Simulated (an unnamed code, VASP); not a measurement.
**Ti9Al44O84 (glassy 29TiO2-71Al2O3 (mol %)): VASP beside the unnamed code**

One calculation is typed for both programs; each brings its own data sets. How far apart do they land? Of the first pair: The cell is taken from a series of runs on this material, whose earlier steps may have relaxed, scaled, displaced or heated it; both programs get it as it stands.

Program: the unnamed code. Level of theory: plane waves, with VASP 6.6.1 beside it; LDA. Results are calculated unless marked as measured.

## (1) The starting structure

The cell holds 137 atoms: 9 Ti, 44 Al and 84 O. Its edges and angles: a = 11.359 Å, b = 11.213 Å, c = 11.683 Å, α = 90.1°, β = 89.2°, γ = 88.9°. As first built, before any earlier steps moved the atoms or strained the cell (in the runner's words): 137 atoms (9 Ti, 44 Al, 84 O) placed at random at 3.12 g/cm^3, melted at 4000 K for 10 ps at fixed volume with the Morse and Coulomb pair potential with partial charges (Pedone, Malavasi, Menziani, Cormack and Segre, J. Phys. Chem. B 110, 11780 (2006)). Quenched from 4000 K to 300 K at 300 K/ps and fixed volume, held 10 ps at zero pressure.

## (2) VASP: single point, LDA, pair 1

A single point takes one fixed geometry, so differences don't come from the geometry; what else differs is listed under the comparison.

Lines of VASP's logs that name or quote its potential files are left out.

INCAR

```
SYSTEM = Ti9Al44O84
PREC = Accurate
ENCUT = 600
EDIFF = 1E-06
NELM = 120
ISMEAR = 0
SIGMA = 0.01
LREAL = Auto
ALGO = Normal
GGA = PW92
NBANDS = 480
LASPH = .TRUE.
LORBIT = 11
LWAVE = .FALSE.
LCHARG = .FALSE.
ISIF = 2
GGA_COMPAT = .FALSE.
EFERMI = MIDGAP
NCORE = 4
```

POSCAR

```
Ti9Al44O84
1.0
   11.3579200000      0.1088700000      0.0837100000
    0.1088700000     11.2128900000     -0.0061300000
    0.0837100000     -0.0061300000     11.6825900000
Ti Al O
9 44 84
Direct
    0.4492000000      0.7904700000      0.4067900000
    0.3363400000      0.5177000000      0.8287000000
    0.1456100000      0.7592100000      0.4398000000
    0.7939100000      0.4212200000      0.5578900000
    0.2604500000      0.3512400000      0.0634600000
    0.8240300000      0.7225400000      0.5191300000
    0.3441900000      0.1107600000      0.1731400000
    0.4577900000      0.5062100000      0.3375300000
    0.0079700000      0.9489700000      0.2136100000
    0.4205900000      0.6129500000      0.0553600000
    0.9860000000      0.1740100000      0.6198300000
    0.8119700000      0.5815400000      0.1995600000
    0.9258500000      0.5259800000      0.7814300000
    0.7366200000      0.0588800000      0.1629500000
    0.7290000000      0.7393700000      0.7895700000
    0.1452400000      0.7364400000      0.9269900000
    0.6070200000      0.4698400000      0.1298100000
    0.7389300000      0.5088600000      0.9366500000
    0.2063200000      0.5720000000      0.2212700000
    0.7491700000      0.9611300000      0.9371200000
    0.6573400000      0.7501800000      0.0492000000
    0.6119300000      0.1352600000      0.6084200000
    0.5090500000      0.9606100000      0.0528000000
    0.6501300000      0.9816400000      0.4227300000
    0.4426200000      0.7862300000      0.8900100000
    0.3533600000      0.7466100000      0.6449400000
    0.2461300000      0.9273700000      0.8249400000
    0.5165800000      0.2996600000      0.4669100000
    0.0015500000      0.5256600000      0.0560900000
    0.1513000000      0.0483900000      0.3973300000
[... 101 atom lines left out ...]
    0.4205200000      0.6343600000      0.9038200000
    0.0034300000      0.6151000000      0.6956100000
    0.1475800000      0.3631800000      0.5078400000
    0.5764400000      0.7713300000      0.7765300000
    0.3175500000      0.0718100000      0.8520600000
    0.3694700000      0.2935500000      0.1634100000
```

KPOINTS

```
Automatic mesh
0
Gamma
1 1 1
0 0 0
```

The projector-augmented-wave data sets are Ti_sv, Al and O (LDA family, release 64).

Run with:

```sh
> mpirun -np 16 vasp_gam
```

Numbers of over 12 decimals in the logs are rounded to 6 here.

Output:

```text
[banner, memory and clock lines left out]
running   16 mpi-ranks, on    1 nodes
[...]
|                                                                             |
|               ----> ADVICE to this user running VASP <----                  |
|                                                                             |
|     You enforced a specific xc type in the INCAR file but a different       |
|     [... a line on the potential file left out ...]
|     I HOPE YOU KNOW WHAT YOU ARE DOING!                                     |
|                                                                             |

 LDA part: xc-table for (Slater(with rela. corr.)+PW92), standard interpolation
 POSCAR, INCAR and KPOINTS ok, starting setup
[...]
entering main loop
       N       E                     dE             d eps       ncg     rms          rms(c)
DAV:   1     0.959010872237E+04    0.95901E+04   -0.45809E+05   960   0.183E+03
DAV:   2     0.865144197153E+02   -0.95036E+04   -0.89052E+04  1096   0.473E+02
DAV:   3    -0.125499370489E+04   -0.13415E+04   -0.13167E+04  1080   0.189E+02
DAV:   4    -0.134013540800E+04   -0.85142E+02   -0.84751E+02  1360   0.479E+01
[...]
DAV:  18    -0.114672844796E+04    0.32954E-05   -0.23141E-05  1400   0.145E-02    0.112E-02
DAV:  19    -0.114672844655E+04    0.14083E-05   -0.12276E-05  1392   0.963E-03    0.616E-03
DAV:  20    -0.114672844587E+04    0.68052E-06   -0.24574E-06   792   0.434E-03
   1 F= -.11467284E+04 E0= -.11467284E+04  d E =0.000000E+00
```

OUTCAR, selected parts (step 2):

```text
  Total        5.1658902      5.0719710      5.0936753     -0.0376408     -0.3700377     -0.3129751
  in kB        5.5637008      5.4625491      5.4859248     -0.0405394     -0.3985333     -0.3370764
  external PRESSURE =       5.5040582 kB  Pullay stress =       0.0000000 kB

 POSITION                                       TOTAL-FORCE (eV/Angst)
[...]
10.63893      5.41461      5.34194        -0.021140      0.046625      0.011257
      5.38392      5.16314      5.80671        -0.014222     -0.000240     -0.000422
     11.01328      6.21499      2.56881         0.066087     -0.021798     -0.008537
      5.77349      1.41758      0.79952        -0.003177      0.022221      0.022328
      1.28583     10.12080      4.56118        -0.064273      0.065608     -0.056619
     10.57936      9.44771      3.10051        -0.066078     -0.156981      0.051811
      8.16877      0.31323      6.60570         0.009061     -0.013836     -0.050807
      8.85114      6.66465      6.62854        -0.100585     -0.124763      0.066096
     10.15455      0.54526      1.57406         0.001807      0.018038     -0.021450
      8.10208     11.03456      9.29373        -0.005458      0.012432      0.030424
      7.96181      4.20641     10.28801        -0.047522     -0.000601      0.028136
      2.61946      5.24974      8.28656         0.020589      0.017690      0.004136
      5.83925     10.60152      4.52928        -0.004468      0.082224     -0.012232
      7.16675      6.54902      0.25699        -0.047134      0.067464      0.007160
[...]
-----------------------------------------------------------------------------------
    total drift:                               -0.000433      0.041538     -0.018909

  FREE ENERGIE OF THE ION-ELECTRON SYSTEM (eV)
  ---------------------------------------------------
  free  energy   TOTEN  =     -1146.7284458736 eV

  energy  without entropy=    -1146.7284458736  energy(sigma->0) =    -1146.72844587

[... 3 further parts left out ...]
[key lines of the parts left out:]
E-fermi :   5.0216
```

This run has no spin polarisation, so a moment on Ti, if there is one, isn't seen.

## (3) the unnamed code: single point, LDA, pair 1

The unnamed code runs on its default PAW (the set named soft_2) files.

The same cell, functional (in two slightly different forms) and mesh now go to the unnamed code, which takes its cutoff from its data sets.

input.yaml

```yaml
crystal:
  lattice:
    - [11.35792, 0.10887, 0.08371]
    - [0.10887, 11.21289, -0.00613]
    - [0.08371, -0.00613, 11.68259]
  atoms:
    - { symbol: Ti, position: [0.4492, 0.79047, 0.40679] }
    - { symbol: Ti, position: [0.33634, 0.5177, 0.8287] }
    - { symbol: Ti, position: [0.14561, 0.75921, 0.4398] }
    - { symbol: Ti, position: [0.79391, 0.42122, 0.55789] }
    - { symbol: Ti, position: [0.26045, 0.35124, 0.06346] }
    - { symbol: Ti, position: [0.82403, 0.72254, 0.51913] }
    - { symbol: Ti, position: [0.34419, 0.11076, 0.17314] }
    - { symbol: Ti, position: [0.45779, 0.50621, 0.33753] }
    - { symbol: Ti, position: [0.00797, 0.94897, 0.21361] }
    - { symbol: Al, position: [0.42059, 0.61295, 0.05536] }
    - { symbol: Al, position: [0.986, 0.17401, 0.61983] }
    - { symbol: Al, position: [0.81197, 0.58154, 0.19956] }
    - { symbol: Al, position: [0.92585, 0.52598, 0.78143] }
    - { symbol: Al, position: [0.73662, 0.05888, 0.16295] }
    - { symbol: Al, position: [0.729, 0.73937, 0.78957] }
    - { symbol: Al, position: [0.14524, 0.73644, 0.92699] }
    - { symbol: Al, position: [0.60702, 0.46984, 0.12981] }
    - { symbol: Al, position: [0.73893, 0.50886, 0.93665] }
    - { symbol: Al, position: [0.20632, 0.572, 0.22127] }
    - { symbol: Al, position: [0.74917, 0.96113, 0.93712] }
    - { symbol: Al, position: [0.65734, 0.75018, 0.0492] }
    - { symbol: Al, position: [0.61193, 0.13526, 0.60842] }
    - { symbol: Al, position: [0.50905, 0.96061, 0.0528] }
    - { symbol: Al, position: [0.65013, 0.98164, 0.42273] }
    - { symbol: Al, position: [0.44262, 0.78623, 0.89001] }
    - { symbol: Al, position: [0.35336, 0.74661, 0.64494] }
    - { symbol: Al, position: [0.24613, 0.92737, 0.82494] }
    - { symbol: Al, position: [0.51658, 0.29966, 0.46691] }
    - { symbol: Al, position: [0.00155, 0.52566, 0.05609] }
    - { symbol: Al, position: [0.1513, 0.04839, 0.39733] }
[... 101 atom lines left out ...]
    - { symbol: O, position: [0.42052, 0.63436, 0.90382] }
    - { symbol: O, position: [0.00343, 0.6151, 0.69561] }
    - { symbol: O, position: [0.14758, 0.36318, 0.50784] }
    - { symbol: O, position: [0.57644, 0.77133, 0.77653] }
    - { symbol: O, position: [0.31755, 0.07181, 0.85206] }
    - { symbol: O, position: [0.36947, 0.29355, 0.16341] }
kpoints:
  mp_grid: { grid: [1, 1, 1] }
hamiltonian:
  xc: lda
scf:
  occupations: { method: fixed }
output:
  forces: true
  stress: true
  populations: intrinsic
  dos:
    method: { smearing: { sigma: 0.15 } }
    de: 0.1
    projected: { site_lists: { Al: [Al], O: [O], Ti: [Ti] } }
  eigenvalues: true
  write_density: true
  write_potential: true
  volumetric_format: npy
```

Run with:

```sh
> dft run input.yaml --threads 4 --pin off --max-ram 8192MiB --backend cpu --events-out ev --progress --plain --runs-dir out
```

Output:

```text
Engine: dft, aarch64-unknown-linux-gnu
Pseudopotentials: kind: paw
Pseudopotential: Ti, paw, valence charge 12, recommended cutoff 420 eV (normal), Ti.paw
Pseudopotential: Al, paw, valence charge 3, recommended cutoff 420 eV (normal), Al.paw
Pseudopotential: O, paw, valence charge 6, recommended cutoff 420 eV (normal), O.paw
Functional definition: SPW92
  exchange = slater_x
  correlation = pw_c
Crystal: 137 atoms, lattice volume = 1487.620 Å³
Basis set: ecut = 420 eV, 29065 PW (Γ)
Bands: 509, of which v1, the nominal top of the filled ones, is band 372 counted from 1 (371 counted from 0)
Symmetry: 1 space group operations
Space group: P1 (ITA 1), of the structure as read, at distance tolerance 1.1e-4 Å
k-points: 1
Non-local potential: Ti, projectors of the file, l = 0: 3, l = 1: 2, l = 2: 3, l = 3: 1
Non-local potential: Al, projectors of the file, l = 0: 2, l = 1: 2, l = 2: 1
Non-local potential: O, projectors of the file, l = 0: 2, l = 1: 2, l = 2: 1
PAW form: soft (Blöchl's): semilocal exchange-correlation on the pseudo side does not see the compensation charge
PAW frozen core: Ti, regenerated for the run's functional, and the local potential with it (the file was generated under x = pbe(κ = 0.804, μ = 0.219515), c = pbe(β = 0.066725))
PAW frozen core: Al, regenerated for the run's functional, and the local potential with it (the file was generated under x = pbe(κ = 0.804, μ = 0.219515), c = pbe(β = 0.066725))
PAW frozen core: O, regenerated for the run's functional, and the local potential with it (the file was generated under x = pbe(κ = 0.804, μ = 0.219515), c = pbe(β = 0.066725))
PAW one-centre angular grid: Ti, 590 points (default); XC on 64 Gauss nodes
PAW one-centre angular grid: Al, 110 points (default); XC on 64 Gauss nodes
PAW one-centre angular grid: O, 110 points (default); XC on 64 Gauss nodes
Initial density: superposition of atomic densities (neutral atoms: chi_scale 0, normalization atom), corrected by the library's trained network
Initial wavefunctions: pseudopotential atomic-orbital guess
Functional: x = slater, c = lda
SCF iter   1: F=—  HF=-91453.948164 eV  |F-HF|=—  |Δ(HF+E_count)|=         —  Δρ=1.62e-2  dr2=3.74e0  ethr=1.77e-3  ⟨swp⟩=5.0  Hψ=1795  notcnv=0  defer=133
preconditioner: auto → Resta (q_TF=auto, 2.431 Å⁻¹)  ε∞=4.3  [insulator: Δε(μ)=2.765 eV  Ē_g=13.676 eV  n_scr=366 (ndim 8)  ℏωp=25.0 eV  f_vac=0.058  ε∞_Penn≈4.3]
SCF iter   2: F=—  HF=-91453.074534 eV  |F-HF|=—  |Δ(HF+E_count)|=   8.74e-1  Δρ=7.01e-3  dr2=6.20e-1  ethr=5.03e-4  ⟨swp⟩=2.0  Hψ=787  notcnv=0  defer=132
SCF iter   3: F=—  HF=-91452.966787 eV  |F-HF|=—  |Δ(HF+E_count)|=   1.08e-1  Δρ=2.86e-3  dr2=1.14e-1  ethr=8.33e-5  ⟨swp⟩=3.0  Hψ=1130  notcnv=0  defer=135
SCF iter   4: F=—  HF=-91452.944263 eV  |F-HF|=—  |Δ(HF+E_count)|=   2.25e-2  Δρ=1.29e-3  dr2=2.49e-2  ethr=1.53e-5  ⟨swp⟩=2.0  Hψ=640  notcnv=0  defer=135
SCF iter   5: F=—  HF=-91452.937816 eV  |F-HF|=—  |Δ(HF+E_count)|=   6.45e-3  Δρ=4.98e-4  dr2=4.52e-3  ethr=3.34e-6  ⟨swp⟩=2.0  Hψ=639  notcnv=0  defer=135
SCF iter   6: F=—  HF=-91452.936980 eV  |F-HF|=—  |Δ(HF+E_count)|=   8.35e-4  Δρ=1.70e-4  dr2=5.72e-4  ethr=6.07e-7  ⟨swp⟩=2.0  Hψ=745  notcnv=0  defer=135
SCF iter   7: F=—  HF=-91452.936866 eV  |F-HF|=—  |Δ(HF+E_count)|=   1.15e-4  Δρ=8.61e-5  dr2=1.42e-4  ethr=7.69e-8  ⟨swp⟩=2.0  Hψ=728  notcnv=0  defer=133
SCF iter   8: F=—  HF=-91452.936813 eV  |F-HF|=—  |Δ(HF+E_count)|=   5.25e-5  Δρ=4.70e-5  dr2=3.84e-5  ethr=1.91e-8  ⟨swp⟩=2.0  Hψ=747  notcnv=0  defer=130
SCF iter   9: F=—  HF=-91452.935100 eV  |F-HF|=—  |Δ(HF+E_count)|=   1.71e-3  Δρ=1.65e-5  dr2=4.40e-6  ethr=5.16e-9  ⟨swp⟩=2.0  Hψ=855  notcnv=0  defer=131
SCF iter  10: F=—  HF=-91452.935100 eV  |F-HF|=—  |Δ(HF+E_count)|=   8.43e-8  Δρ=9.66e-6  dr2=1.50e-6  ethr=5.91e-10  ⟨swp⟩=2.0  Hψ=735  notcnv=0  defer=131
SCF iter  11: F=—  HF=-91452.935100 eV  |F-HF|=—  |Δ(HF+E_count)|=   6.23e-8  Δρ=4.62e-6  dr2=3.38e-7  ethr=2.02e-10  ⟨swp⟩=2.0  Hψ=738  notcnv=0  defer=131
SCF iter  12: F=—  HF=-91452.935100 eV  |F-HF|=—  |Δ(HF+E_count)|=   7.06e-9  Δρ=2.50e-6  dr2=1.03e-7  ethr=1.34e-11  ⟨swp⟩=20.0  Hψ=4516  notcnv=0
SCF iter  13: F=-91452.935100 eV  HF=-91452.935100 eV  |F-HF|=8.15e-10  |Δ(HF+E_count)|=   5.11e-9  Δρ=9.71e-7  dr2=1.58e-8  ethr=1.34e-11  ⟨swp⟩=7.0  Hψ=2584  notcnv=0
SCF 1 converged in 13 iterations: F = -91452.935100 eV  dr2 = 1.58e-8
  greatest PAW one-centre occupation: 0.999 electrons in one spin orbital (limit 2), on the Ti atom at site 6 (counted from 0), in its partial waves of l = 0
SCF converged after 13 iterations
Free energy (F): -91452.935100 eV
Harris-Foulkes:  -91452.935100 eV  (|F-HF|=8.15e-10)
Internal energy: -91452.935100 eV  (E = F + TS)
E sigma→0 (E₀):  -91452.935100 eV
Fermi energy:    5.334706 eV
--- Per-component energies (eV) ---
  E_band       = -3124.863778
[...]
atom 130  O      0.00736397     0.00553374    -0.00645633
  atom 131  O      0.00392173     0.00892801     0.00016018
  atom 132  O      0.00101977    -0.00641150    -0.00185091
  atom 133  O     -0.00585677    -0.00201012     0.00314084
  atom 134  O     -0.00351857    -0.00020988    -0.00030880
  atom 135  O     -0.00472514    -0.00530490    -0.00170968
  atom 136  O      0.00607651     0.00281636    -0.00471397
  atom 137  O      0.00532841    -0.00654740     0.00566056
  max |Σ_I F_I| component: 1.15e-4 eV/Å
--- Stress (GPa, compression-positive) ---
        0.009122      -0.001050       0.000205
       -0.001050       0.012100       0.001401
        0.000205       0.001401       0.039669
  P = ⅓ Tr σ = 0.0203 GPa (0.203 kbar)
--- Band table (eV) ---
  k-point 0: bands = [... 368 lower, 5.2353, 5.2514, 5.3080, 5.3347, 8.2887, 8.3695, 8.3987, 8.4364, ... 133 higher]
--- intrinsic populations: 137 sites ---
  site symbol       q [e]
     0     Ti     10.7293
     1     Ti     10.5779
     2     Ti     10.6170
     3     Ti     10.5617
     4     Ti     10.6419
     5     Ti     10.6307
     6     Ti     10.6523
     7     Ti     10.6095
     8     Ti     10.6315
     9     Al      1.7502
    10     Al      1.6871
    11     Al      1.6941
    12     Al      1.7158
    13     Al      1.7250
    14     Al      1.6670
    15     Al      1.6995
    16     Al      1.7136
    17     Al      1.6792
    18     Al      1.7047
    19     Al      1.7038
    20     Al      1.7000
    21     Al      1.7080
    22     Al      1.7270
    23     Al      1.7108
[...]
129      O      6.6711
   130      O      6.8731
   131      O      6.7514
   132      O      6.9177
   133      O      6.8804
   134      O      6.8715
   135      O      6.8545
   136      O      6.6416
  spilling = -0.000000 (of n_electrons = 744.000000)
```

The job ended after 37 s (4 threads of Arm Neoverse V2, shared host; peak memory 2.1 GiB).

## (4) Side by side

Known differences besides the potentials themselves: fixed occupations in the unnamed code, narrow Gaussian smearing in VASP; the cutoff is 420 eV in the unnamed code and 600 eV in VASP (PREC = Accurate, projectors in real space); VASP's log shows a relativistic correction to its local exchange, the unnamed code's none. Total energies have different zeros and are not compared.

The two programs side by side:

| quantity | unnamed code | VASP | difference |
| --- | --- | --- | --- |
| pressure (GPa) | 0.02 | 0.55 | -0.53 |
| gap on the k mesh (eV) | 2.954 | 2.928 | +0.026 |

Forces on 7 of the 137 atoms, those with the largest forces and the largest differences (eV/Å; atoms numbered as in POSCAR):

| atom | unnamed code x, y, z | VASP x, y, z |
| --- | --- | --- |
| Ti1 | -0.011, 0.008, -0.007 | 0.053, 0.028, -0.158 |
| Ti3 | 0.010, -0.002, 0.004 | -0.006, -0.091, 0.095 |
| Ti6 | 0.001, 0.017, -0.001 | 0.039, 0.171, -0.003 |
| Ti9 | 0.004, 0.009, 0.001 | 0.036, 0.126, -0.010 |
| O66 | 0.002, -0.002, 0.014 | 0.088, 0.023, 0.137 |
| O78 | 0.003, -0.005, 0.003 | -0.066, -0.157, 0.052 |
| O80 | -0.012, -0.006, 0.005 | -0.101, -0.125, 0.066 |

The forces differ by 37 meV/Å r.m.s., where the r.m.s. force is 0.005 eV/Å in the unnamed code and 0.038 eV/Å in VASP: the atoms lie near their places of rest in the unnamed code, so a percentage would say little (all taken over all components). A gap on the mesh is an upper bound, since the band edges may lie between its points.

## (5) the unnamed code: relaxation, LDA

The two programs are compared at the cell with which this relaxation starts, whose forces are those of its first step. The cell compared in this pair holds 1398.36 Å³, against 1487.62 Å³ for the pair before.

The structure compared here is the start of the unnamed-code relaxation; VASP solves that cell, so the two are compared at the walk's first step.

input.yaml, as its differences from that of step 3:

```diff
@@ -2,5 +2,5 @@
   lattice:
-    - [11.35792, 0.10887, 0.08371]
-    - [0.10887, 11.21289, -0.00613]
-    - [0.08371, -0.00613, 11.68259]
+    - [11.12606, 0.10665, 0.082]
+    - [0.10665, 10.98399, -0.006]
+    - [0.082, -0.006, 11.4441]
   atoms:
@@ -51,11 +51,6 @@
   forces: true
+  eigenvalues: true
   stress: true
-  populations: intrinsic
-  dos:
-    method: { smearing: { sigma: 0.15 } }
-    de: 0.1
-    projected: { site_lists: { Al: [Al], O: [O], Ti: [Ti] } }
-  eigenvalues: true
-  write_density: true
-  write_potential: true
-  volumetric_format: npy
+relax:
+  f_tol: 0.05
+  max_steps: 70
```

Output:

```text
Warning: output.stress: scf.convergence.dr2_threshold = 1e-7 eV (the SCF's general default) is looser than the 1.08e-8 eV advised for a printed stress (1e-10 eV for each atom of the cell: 137, of which 108 are counted). What an SCF threshold leaves in a stress goes as its square root, and in the free energy as the threshold itself, and one threshold admits the most on a small cell: [figures from the program's tests c [...]
[...]
Crystal: 137 atoms, lattice volume = 1398.362 Å³
Basis set: ecut = 420 eV, 27347 PW (Γ)
[...]
- { symbol: O, position: [0.731997, 0.971434, 0.284786] }
    - { symbol: O, position: [0.099704, 0.124347, 0.521173] }
    - { symbol: O, position: [0.790363, 0.591286, 0.825083] }
    - { symbol: O, position: [0.286433, 0.210507, 0.671558] }
    - { symbol: O, position: [0.156626, 0.995210, 0.711770] }
    - { symbol: O, position: [0.724366, 0.716472, 0.176883] }
    - { symbol: O, position: [0.897301, 0.291680, 0.304710] }
[...]
- { symbol: O, position: [0.145707, 0.365728, 0.503555] }
    - { symbol: O, position: [0.576701, 0.749351, 0.783951] }
    - { symbol: O, position: [0.319624, 0.065269, 0.851442] }
    - { symbol: O, position: [0.366485, 0.293504, 0.171065] }
```

Elapsed: 6.7 min, on 4 threads of Arm Neoverse V2, shared host; peak memory 2 GiB.

(Continued in part 2 of 2.)

[Lines on the potential files, build, host, timing and source positions are cut from VASP's logs without a mark.]

[Logs are printed without paths, hosts, clocks, repeated set-up lines and the standing remarks that a program may print on its own settings, such as how far it seeks lower states.]

[Hosts, paths, dates, database ids (printed as entryN), source tags and the programs' standing remarks are cut or masked in the printed files.]

[VASP runs that did not converge can be left out without a line of their own.]
